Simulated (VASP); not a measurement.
# Ga2Cu (P4/mmm) in VASP: notebook

Ga2Cu is run at these levels: PBEsol; tasks: single point.

Everything below comes from runs of VASP 6.6.1. Logs are shortened: lines on timing, memory, paths and dates and some standing lists are left out, and cuts for length are marked.

## 1. The cell of the first run

The structure is tetragonal, space group P4/mmm (No. 123). Conventional cell: a = 2.846 Å, b = 2.846 Å, c = 5.691 Å, α = 90.00°, β = 90.00°, γ = 90.00°. Within 3.3 Å of Ga (site symmetry 4mm) lie 6 Ga at 2.47 to 3.22 Å and 4 Cu at 2.58 Å. Cu (site symmetry 4/mmm) has 8 Ga at 2.58 Å and 4 Cu at 2.85 Å within 3.4 Å.

## 2. Single point, PBEsol (biaxial strain in the a-b plane: +1.5 %)

File INCAR:

```
SYSTEM = Ga2Cu
PREC = Accurate
ENCUT = 520
EDIFF = 1E-7
ISMEAR = 0
SIGMA = 0.1
LREAL = .FALSE.
LASPH = .TRUE.
NELM = 100
ALGO = Fast
ISIF = 2
LWAVE = .FALSE.
LCHARG = .TRUE.
GGA = PS
LELF = .TRUE.
LVHAR = .TRUE.
NBANDS = 26
```

File KPOINTS:

```
Automatic mesh
0
G
  16 16 8
  0 0 0
```

File POSCAR:

```
Ga2Cu
1.0
    2.8461189075      0.0000000000      0.0000000000
    0.0000000000      2.8461189075      0.0000000000
    0.0000000000      0.0000000000      5.6908825344
Ga Cu
2 1
Direct
    0.5000000000      0.5000000000      0.2832685593
    0.5000000000      0.5000000000      0.7167314407
    0.0000000000      0.0000000000      0.0000000000
```

Potentials or basis: VASP PAW PBE potentials, release 64 (Ga_d, Cu).

The run is started by

```sh
> cat potpaw_PBE.64/Ga_d/POTCAR potpaw_PBE.64/Cu/POTCAR > POTCAR
> mpirun -np 1 vasp_std > vasp.out
```

OUTCAR:

```text
SYSTEM = Ga2Cu
   PREC = Accurate
   ENCUT = 520
   EDIFF = 1E-7
   ISMEAR = 0
   LREAL = .FALSE.
   LASPH = .TRUE.
   NELM = 100
   ISIF = 2
   GGA = PS

 ion  position               nearest neighbor table
   1  0.500  0.500  0.283-   2 2.47   3 2.58   3 2.58   3 2.58   3 2.58
   2  0.500  0.500  0.717-   1 2.47   3 2.58   3 2.58   3 2.58   3 2.58
   3  0.000  0.000  0.000-   1 2.58   2 2.58   1 2.58   2 2.58   1 2.58   2 2.58   1 2.58   2 2.58

  LATTYP: Found a simple tetragonal cell.
 ALAT       =     2.8461189075
 C/A-ratio  =     1.9995238145

  Lattice vectors:

 A1 = (   2.8461189075,   0.0000000000,   0.0000000000)
 A2 = (   0.0000000000,   2.8461189075,   0.0000000000)
 A3 = (   0.0000000000,   0.0000000000,   5.6908825344)

Analysis of symmetry for initial positions (statically):
=====================================================================
 Subroutine PRICEL returns:
 Original cell was already a primitive cell.

 Routine SETGRP: Setting up the symmetry group for a
 simple tetragonal supercell.

 Subroutine GETGRP returns: Found 16 space group operations
 (whereof 16 operations were pure point group operations)
 out of a pool of 16 trial point group operations.

The static configuration has the point symmetry D_4h.

Analysis of symmetry for dynamics (positions and initial velocities):
=====================================================================
 Subroutine PRICEL returns:
 Original cell was already a primitive cell.

 Routine SETGRP: Setting up the symmetry group for a
 simple tetragonal supercell.

 Subroutine GETGRP returns: Found 16 space group operations
 (whereof 16 operations were pure point group operations)
 out of a pool of 16 trial point group operations.

The dynamic configuration has the point symmetry D_4h.

 Subroutine INISYM returns: Found 16 space group operations
 (whereof 16 operations are pure point group operations),
 and found     1 'primitive' translations

----------------------------------------------------------------------------------------

                                     Primitive cell

  volume of cell :      46.0984

  direct lattice vectors                    reciprocal lattice vectors
     2.846118908  0.000000000  0.000000000     0.351355665  0.000000000  0.000000000
     0.000000000  2.846118908  0.000000000     0.000000000  0.351355665  0.000000000
     0.000000000  0.000000000  5.690882534     0.000000000  0.000000000  0.175719670

  length of vectors
     2.846118908  2.846118908  5.690882534     0.351355665  0.351355665  0.175719670

  position of ions in fractional coordinates (direct lattice)
     0.500000000  0.500000000  0.283268559
     0.500000000  0.500000000  0.716731441
     0.000000000  0.000000000  0.000000000

  ion indices of the primitive-cell ions
   primitive index   ion index
                 1           1
                 2           2
                 3           3

----------------------------------------------------------------------------------------

 KPOINTS: Automatic mesh

Automatic generation of k-mesh.
 Grid dimensions read from file:
 generate k-points for:   16   16    8

 Generating k-lattice:

  Cartesian coordinates                     Fractional coordinates (reciprocal lattice)
     0.021959729  0.000000000  0.000000000     0.062500000  0.000000000  0.000000000
     0.000000000  0.021959729  0.000000000     0.000000000  0.062500000  0.000000000
     0.000000000  0.000000000  0.021964959     0.000000000  0.000000000  0.125000000

  Length of vectors
     0.021959729  0.021959729  0.021964959

  Shift w.r.t. Gamma in fractional coordinates (k-lattice)
     0.000000000  0.000000000  0.000000000

 Subroutine IBZKPT returns following result:
 ===========================================

 Found    225 irreducible k-points:

 Following reciprocal coordinates:
            Coordinates               Weight
  0.000000  0.000000  0.000000      1.000000
  0.062500  0.000000  0.000000      4.000000
  0.125000  0.000000  0.000000      4.000000
  0.187500  0.000000  0.000000      4.000000
  0.250000  0.000000  0.000000      4.000000
  0.312500  0.000000  0.000000      4.000000
[... 16 lines left out ...]
  0.437500  0.125000  0.000000      8.000000
  0.500000  0.125000  0.000000      4.000000
 [... further k-points ...]
   k-points           NKPTS =    225   k-points in BZ     NKDIM =    225   number of bands    NBANDS=     26
   number of dos      NEDOS =    301   number of ions     NIONS =      3
   total plane-waves  NPLWV =  24192
   dimension x,y,z NGX =    24 NGY =   24 NGZ =   42
   dimension x,y,z NGXF=    48 NGYF=   48 NGZF=   84
   ions per type =               2   1
   NGX,Y,Z   is equivalent  to a cutoff of  14.02, 14.02, 12.27 a.u.
   NGXF,Y,Z  is equivalent  to a cutoff of  28.04, 28.04, 24.54 a.u.
 SYSTEM =  Ga2Cu
   PREC   = accura    normal or accurate (medium, high low for compatibility)
   ISTART =      0    job   : 0-new  1-cont  2-samecut
   ICHARG =      2    charge: 1-file 2-atom 10-const
   ISPIN  =      1    spin polarized calculation?
   LNONCOLLINEAR =      F non collinear calculations
   LSORBIT =      F    spin-orbit coupling
   LASPH  =      T    aspherical Exc in radial PAW
   ENCUT  =  520.0 eV  38.22 Ry    6.18 a.u.   5.29  5.29 10.58*2*pi/ulx,y,z
   NELM   =    100;   NELMIN=  2; NELMDL= -5     # of ELM steps
   EDIFF  = 0.1E-06   stopping-criterion for ELM
   LREAL  =      F    real-space projection
   EDIFFG = 0.1E-05   stopping-criterion for IOM
   NSW    =      0    number of steps for IOM
   IBRION =     -1    ionic relax: 0-MD 1-quasi-New 2-CG
   NFREE  =      0    steps in history (QN), initial steepest desc. (CG)
   ISIF   =      2    stress and relaxation
   ISYM   =      2    0-nonsym 1-usesym 2-fastsym
   POTIM  = 0.5000    time-step for ionic-motion
   TEBEG  =    0.0;   TEEND  =   0.0 temperature during run
   PSTRESS=    0.0 pullay stress
   NELECT =      37.0000    total number of electrons
   NUPDOWN=      -1.0000    fix difference up-down
   EMIN   =  10.00;   EMAX   =-10.00  energy-range for DOS
   EFERMI =   0.00;   METHOD = LEGACY
   ISMEAR =     0;   SIGMA  =   0.10  broadening in eV -4-tet -1-fermi 0-gaus
   EFERMI_NEDOS =   21; number of points for ismear=-14 and -15
   IALGO  =     68    algorithm
   IMIX   =      4    mixing-type and parameters
     AMIX     =   0.40;   BMIX     =  1.00
     AMIX_MAG =   1.60;   BMIX_MAG =  1.00
  volume/ion in A,a.u.               =      15.37       103.70
  Fermi-wavevector in a.u.,A,eV,Ry     =   1.521412  2.875052 31.493330  2.314694
  Thomas-Fermi vector in A             =   2.630131
   LORBIT       =      0    0 simple, 1 ext, 2 COOP (PROOUT), +10 PAW based schemes
   GGA     = PS    functional components
   LHFCALC =     F    Hartree Fock is set to
   AEXX    =    0.0000 exact exchange contribution
   IVDW    =     0    specifies the selected vdW correction
   LEPSILON=     F    determine dielectric tensor
   LRPA    =     F    only Hartree local field effects (RPA)
 non-spin polarized calculation
 RMM-DIIS sequential band-by-band and
 Gauss-broadening in eV      SIGMA  =   0.10
  energy-cutoff  :      520.00
  volume of cell :       46.10
 maximum number of plane-waves:      1269
 NGX is ok and might be reduce to    24
   NGX = 11   NGY = 11   NGZ = 21

 number of electron      37.0000006 magnetization

 Free energy of the ion-electron system (eV)
  ---------------------------------------------------
  ext. energy  EPLUGINS =         0.00000000
  ---------------------------------------------------
  free energy    TOTEN  =       -11.31097805 eV

  energy without entropy =      -11.30600499  energy(sigma->0) =      -11.30849152

 E-fermi :   6.6107     XC(G=0): -11.8995

 val. band max:        6.6087642461   @ k =   0.5000   0.1250   0.1250
 cond. band min:       6.6161401056   @ k =   0.3750   0.3125   0.5000
 fundamental gap:      0.0073758595
 Fermi energy:         6.6106922586

 k-point     1 :       0.0000    0.0000    0.0000
  band No.  band energies     occupation
      1      -8.5843      2.00000
      2      -8.5300      2.00000
      3      -8.4777      2.00000
      4      -8.2756      2.00000
      5      -8.2756      2.00000
      6      -8.1885      2.00000
[... 18 lines left out ...]
     25      17.2776      0.00000
     26      19.2273      0.00000

 k-point     2 :       0.0625    0.0000    0.0000
  band No.  band energies     occupation
      1      -8.5813      2.00000
      2      -8.5217      2.00000
      3      -8.4703      2.00000
      4      -8.2844      2.00000
      5      -8.2753      2.00000
      6      -8.1822      2.00000
[... 18 lines left out ...]
     25      17.3489      0.00000
     26      18.7839      0.00000

 k-point     3 :       0.1250    0.0000    0.0000
  band No.  band energies     occupation
      1      -8.5743      2.00000
      2      -8.4969      2.00000
      3      -8.4506      2.00000
      4      -8.3091      2.00000
      5      -8.2742      2.00000
      6      -8.1682      2.00000
[... 18 lines left out ...]
     25      17.3455      0.00000
     26      17.8448      0.00000

 k-point     4 :       0.1875    0.0000    0.0000
  band No.  band energies     occupation
      1      -8.5660      2.00000
      2      -8.4587      2.00000
      3      -8.4248      2.00000
      4      -8.3452      2.00000
      5      -8.2726      2.00000
      6      -8.1859      2.00000
[... 18 lines left out ...]
     25      17.6368      0.00000
     26      18.0653      0.00000
[... 496 lines left out ...]
      1      -8.5241      2.00000
      2      -8.4537      2.00000
      3      -8.3158      2.00000
      4      -8.3009      2.00000
      5      -8.2939      2.00000
      6      -8.2746      2.00000
[... 18 lines left out ...]
     25      17.7952      0.00000
     26      18.6894      0.00000

 k-point    23 :       0.4375    0.1250    0.0000
  band No.  band energies     occupation
      1      -8.5196      2.00000
      2      -8.4749      2.00000
      3      -8.3057      2.00000
      4      -8.2923      2.00000
      5      -8.2877      2.00000
      6      -8.2758      2.00000
[... 18 lines left out ...]
     25      17.6262      0.00000
     26      19.2253      0.00000

 k-point    24 :       0.5000    0.1250    0.0000
  band No.  band energies     occupation
      1      -8.5180      2.00000
      2      -8.4823      2.00000
      3      -8.3023      2.00000
      4      -8.2923      2.00000
      5      -8.2917      2.00000
      6      -8.2671      2.00000
[... 18 lines left out ...]
     25      18.5044      0.00000
     26      18.9920      0.00000

 [... further k-points ...]
[... 5 lines left out ...]
  --------------------------------------------------------------------------------------
  -------------------------------------------------------------------------------------
  Total       -0.7320369     -0.7320369      0.2178371      0.0000000      0.0000000     -0.0000000
  in kB      -25.4423870    -25.4423870      7.5710592      0.0000000      0.0000000     -0.0000000
  external PRESSURE =     -14.4379050 kB  Pullay stress =       0.0000000 kB

 VOLUME and BASIS-vectors are now :
 -----------------------------------------------------------------------------
  energy-cutoff  :      520.00
  volume of cell :       46.10
      direct lattice vectors                 reciprocal lattice vectors
     2.846118908  0.000000000  0.000000000     0.351355665  0.000000000  0.000000000
     0.000000000  2.846118908  0.000000000     0.000000000  0.351355665  0.000000000
     0.000000000  0.000000000  5.690882534     0.000000000  0.000000000  0.175719670

 POSITION                                       TOTAL-FORCE (eV/Angst)
 -----------------------------------------------------------------------------------
      1.42306      1.42306      1.61205         0.000000     -0.000000     -0.176089
      1.42306      1.42306      4.07883         0.000000      0.000000      0.176089
      0.00000      0.00000      0.00000         0.000000      0.000000      0.000000
 -----------------------------------------------------------------------------------
    total drift:                                0.000000     -0.000000      0.000000

  FREE ENERGIE OF THE ION-ELECTRON SYSTEM (eV)
  ---------------------------------------------------
  free  energy   TOTEN  =       -11.3109780450 eV

  energy  without entropy=      -11.3060049908  energy(sigma->0) =      -11.30849152
```

Wall time 9 min (1 thread of Oxide Virtual Turin-like, shared host); peak memory 0.31 GiB.

What came out:

| Quantity | Value |
| --- | --- |
| Free energy | -11.3110 eV |
| Pressure | -1.4 GPa |
| Largest force | 0.176 eV/Å |

Forces in eV/Å, atoms in the order of the input:
```
Ga   0.000  0.000 -0.176
Ga   0.000  0.000  0.176
Cu   0.000  0.000  0.000
```

Caveat: the cell differs from its parent crystal (biaxial strain in the a-b plane: +1.5 %); the PAW data sets were made with another functional, which shifts forces and pressure a little.

## 3. Single point, PBEsol (biaxial strain in the a-b plane: +3.0 %, then relaxed in part)

File INCAR:

```
ALGO = Fast
EDIFF = 1E-6
ENCUT = 520
GGA = PS
ISIF = 2
ISMEAR = 0
LASPH = T
LCHARG = F
LREAL = F
LWAVE = F
NBANDS = 26
NELM = 100
PREC = Accurate
SIGMA = 0.1
```

File KPOINTS:

```
k-points
0
Gamma
  16 16 8
```

File POSCAR:

```
Ga2Cu
1.0
    2.8881797780      0.0000000000      0.0000000000
    0.0000000000      2.8881797780      0.0000000000
    0.0000000000      0.0000000000      5.6387320877
Ga Cu
2 1
Direct
    0.5000000000      0.5000000000      0.2785226107
    0.5000000000      0.5000000000      0.7214773893
    0.0000000000      0.0000000000      0.0000000000
```

Potentials or basis: VASP PAW PBE potentials, release 64 (Ga_d, Cu).

The run is started by

```sh
> cat potpaw_PBE.64/Ga_d/POTCAR potpaw_PBE.64/Cu/POTCAR > POTCAR
> mpirun -np 1 vasp_std > vasp.out
```

It took 8.6 min on 1 thread of Oxide Virtual Turin-like, shared host; peak memory 0.32 GiB.

It converged, with:

| Item | Value |
| --- | --- |
| Free energy | -11.2861 eV |
| Pressure | -2.6 GPa |
| Largest force | 0.014 eV/Å |

Forces in eV/Å, atoms in the order of the input:
```
Ga   0.000  0.000  0.014
Ga   0.000  0.000 -0.014
Cu   0.000  0.000  0.000
```

Stress tensor (GPa, compression positive):
```
-4.06  0.00  0.00
 0.00 -4.06  0.00
 0.00  0.00  0.22
```

Levels at points of the mesh, in eV from the Fermi level:
```tsv
k point	band 16	band 17	band 18	band 19	band 20	band 21
(0.00, 0.00, 0.00)	-3.53	-3.24	-3.21	5.81	5.81	7.17
(0.50, 0.00, 0.00)	-3.41	-2.59	-2.35	-2.02	-0.74	2.22
(0.50, 0.50, 0.00)	-2.39	-2.39	-2.02	1.20	1.90	2.59
(0.00, 0.00, 0.50)	-3.54	-3.24	-0.73	1.52	6.82	6.82
(0.50, 0.00, 0.50)	-3.64	-3.41	-3.40	-2.30	3.89	4.22
(0.50, 0.50, 0.50)	-2.52	-1.43	-1.43	0.36	0.36	0.47
```

Caveat: the cell differs from its parent crystal (biaxial strain in the a-b plane: +3.0 %, then relaxed in part); the PAW data sets were made with another functional, which shifts forces and pressure a little.

## 4. Single point, PBEsol (biaxial strain in the a-b plane: +3.0 %)

File INCAR:

```
ALGO = Fast
EDIFF = 1E-7
ENCUT = 520
GGA = PS
ISIF = 2
ISMEAR = 0
LASPH = True
LCHARG = True
LELF = True
LREAL = False
LVHAR = True
LWAVE = False
NBANDS = 26
NELM = 100
PREC = Accurate
SIGMA = 0.1
```

KPOINTS is that of step 3.

File POSCAR:

```
Ga2Cu
1.0
    2.8881797780      0.0000000000      0.0000000000
    0.0000000000      2.8881797780      0.0000000000
    0.0000000000      0.0000000000      5.6391994438
Ga Cu
2 1
Direct
    0.5000000000      0.5000000000      0.2809078675
    0.5000000000      0.5000000000      0.7190921325
    0.0000000000      0.0000000000      0.0000000000
```

The run is started by

```sh
> cat potpaw_PBE.64/Ga_d/POTCAR potpaw_PBE.64/Cu/POTCAR > POTCAR
> mpirun -np 1 vasp_std > vasp.out
```

Wall time 4.5 min (1 thread of Oxide Virtual Turin-like, shared host); peak memory 0.32 GiB.

Results (log left out):

| Property | Result |
| --- | --- |
| Free energy | -11.2840 eV |
| Pressure | -2.7 GPa |
| Largest force | 0.178 eV/Å |

Forces in eV/Å, atoms in the order of the input:
```
Ga   0.000  0.000 -0.178
Ga   0.000  0.000  0.178
Cu   0.000  0.000  0.000
```

Stress tensor (GPa, compression positive):
```
-4.40  0.00  0.00
 0.00 -4.40  0.00
 0.00  0.00  0.71
```

Levels at points of the mesh, in eV from the Fermi level:
```csv
k point,band 16,band 17,band 18,band 19,band 20,band 21,band 22,band 23
"(0.00, 0.00, 0.00)",-3.49,-3.20,-3.19,5.84,5.84,7.24,10.02,10.19
"(0.50, 0.00, 0.00)",-3.37,-2.55,-2.36,-1.99,-0.73,2.19,9.67,11.11
"(0.50, 0.50, 0.00)",-2.36,-2.36,-2.08,1.22,1.93,2.62,2.70,2.70
"(0.00, 0.00, 0.50)",-3.50,-3.19,-0.76,1.56,6.90,6.90,7.74,7.74
"(0.50, 0.00, 0.50)",-3.59,-3.41,-3.37,-2.26,3.85,4.30,6.45,6.68
"(0.50, 0.50, 0.50)",-2.59,-1.36,-1.36,0.32,0.32,0.52,2.45,3.23
```

Caveat: the cell differs from its parent crystal (biaxial strain in the a-b plane: +3.0 %); the PAW data sets were made with another functional, which shifts forces and pressure a little.

## 5. Single point, PBEsol (biaxial strain in the a-b plane: +4.5 %, then relaxed in part)

File INCAR:

```
SYSTEM = Ga2Cu
ALGO = Fast
EDIFF = 1E-6
ENCUT = 520
GGA = PS
ISIF = 2
ISMEAR = 0
LASPH = .True.
LCHARG = .False.
LREAL = .False.
LWAVE = .False.
NBANDS = 26
NELM = 60
PREC = Accurate
SIGMA = 0.1
```

File KPOINTS:

```
k-points
0
Gamma
  16 16 8
  0 0 0
```

File POSCAR:

```
Ga2Cu
1.0
    2.9302406486      0.0000000000      0.0000000000
    0.0000000000      2.9302406486      0.0000000000
    0.0000000000      0.0000000000      5.5784671318
Ga Cu
2 1
Direct
    0.5000000000      0.5000000000      0.2760454471
    0.5000000000      0.5000000000      0.7239545529
    0.0000000000      0.0000000000      0.0000000000
```

The run is started by

```sh
> cat potpaw_PBE.64/Ga_d/POTCAR potpaw_PBE.64/Cu/POTCAR > POTCAR
> mpirun -np 1 vasp_std > vasp.out
```

It took 3.8 min on 1 thread of Oxide Virtual Turin-like, shared host; peak memory 0.33 GiB.

It converged, with:

| Quantity | Value |
| --- | --- |
| Free energy | -11.2446 eV |
| Pressure | -3.4 GPa |
| Largest force | 0.016 eV/Å |

Forces in eV/Å, atoms in the order of the input:
```
Ga   0.000  0.000  0.016
Ga   0.000  0.000 -0.016
Cu   0.000  0.000  0.000
```

Stress tensor (GPa, compression positive):
```
-5.30  0.00  0.00
 0.00 -5.30  0.00
 0.00  0.00  0.36
```

Levels at points of the mesh, in eV from the Fermi level:
```tsv
k point	band 15	band 16	band 17	band 18	band 19	band 20	band 21	band 22	band 23	band 24
(0.00, 0.00, 0.00)	-3.53	-3.53	-3.26	-3.11	5.44	5.44	7.66	9.71	9.91	9.91
(0.50, 0.00, 0.00)	-3.66	-3.41	-2.62	-2.31	-1.84	-0.72	2.34	9.19	11.30	12.07
(0.50, 0.50, 0.00)	-2.91	-2.45	-2.45	-2.15	1.08	1.70	2.36	2.74	2.74	4.87
(0.00, 0.00, 0.50)	-3.54	-3.54	-3.26	-0.36	1.82	6.43	6.43	7.51	7.51	10.31
(0.50, 0.00, 0.50)	-3.79	-3.66	-3.41	-3.34	-2.36	4.04	4.38	6.68	6.98	9.71
(0.50, 0.50, 0.50)	-2.91	-2.71	-1.51	-1.51	0.24	0.39	0.39	2.19	3.20	5.83
```

Caveat: the cell differs from its parent crystal (biaxial strain in the a-b plane: +4.5 %, then relaxed in part); the PAW data sets were made with another functional, which shifts forces and pressure a little.

(Part 1 of 2 ends here.)
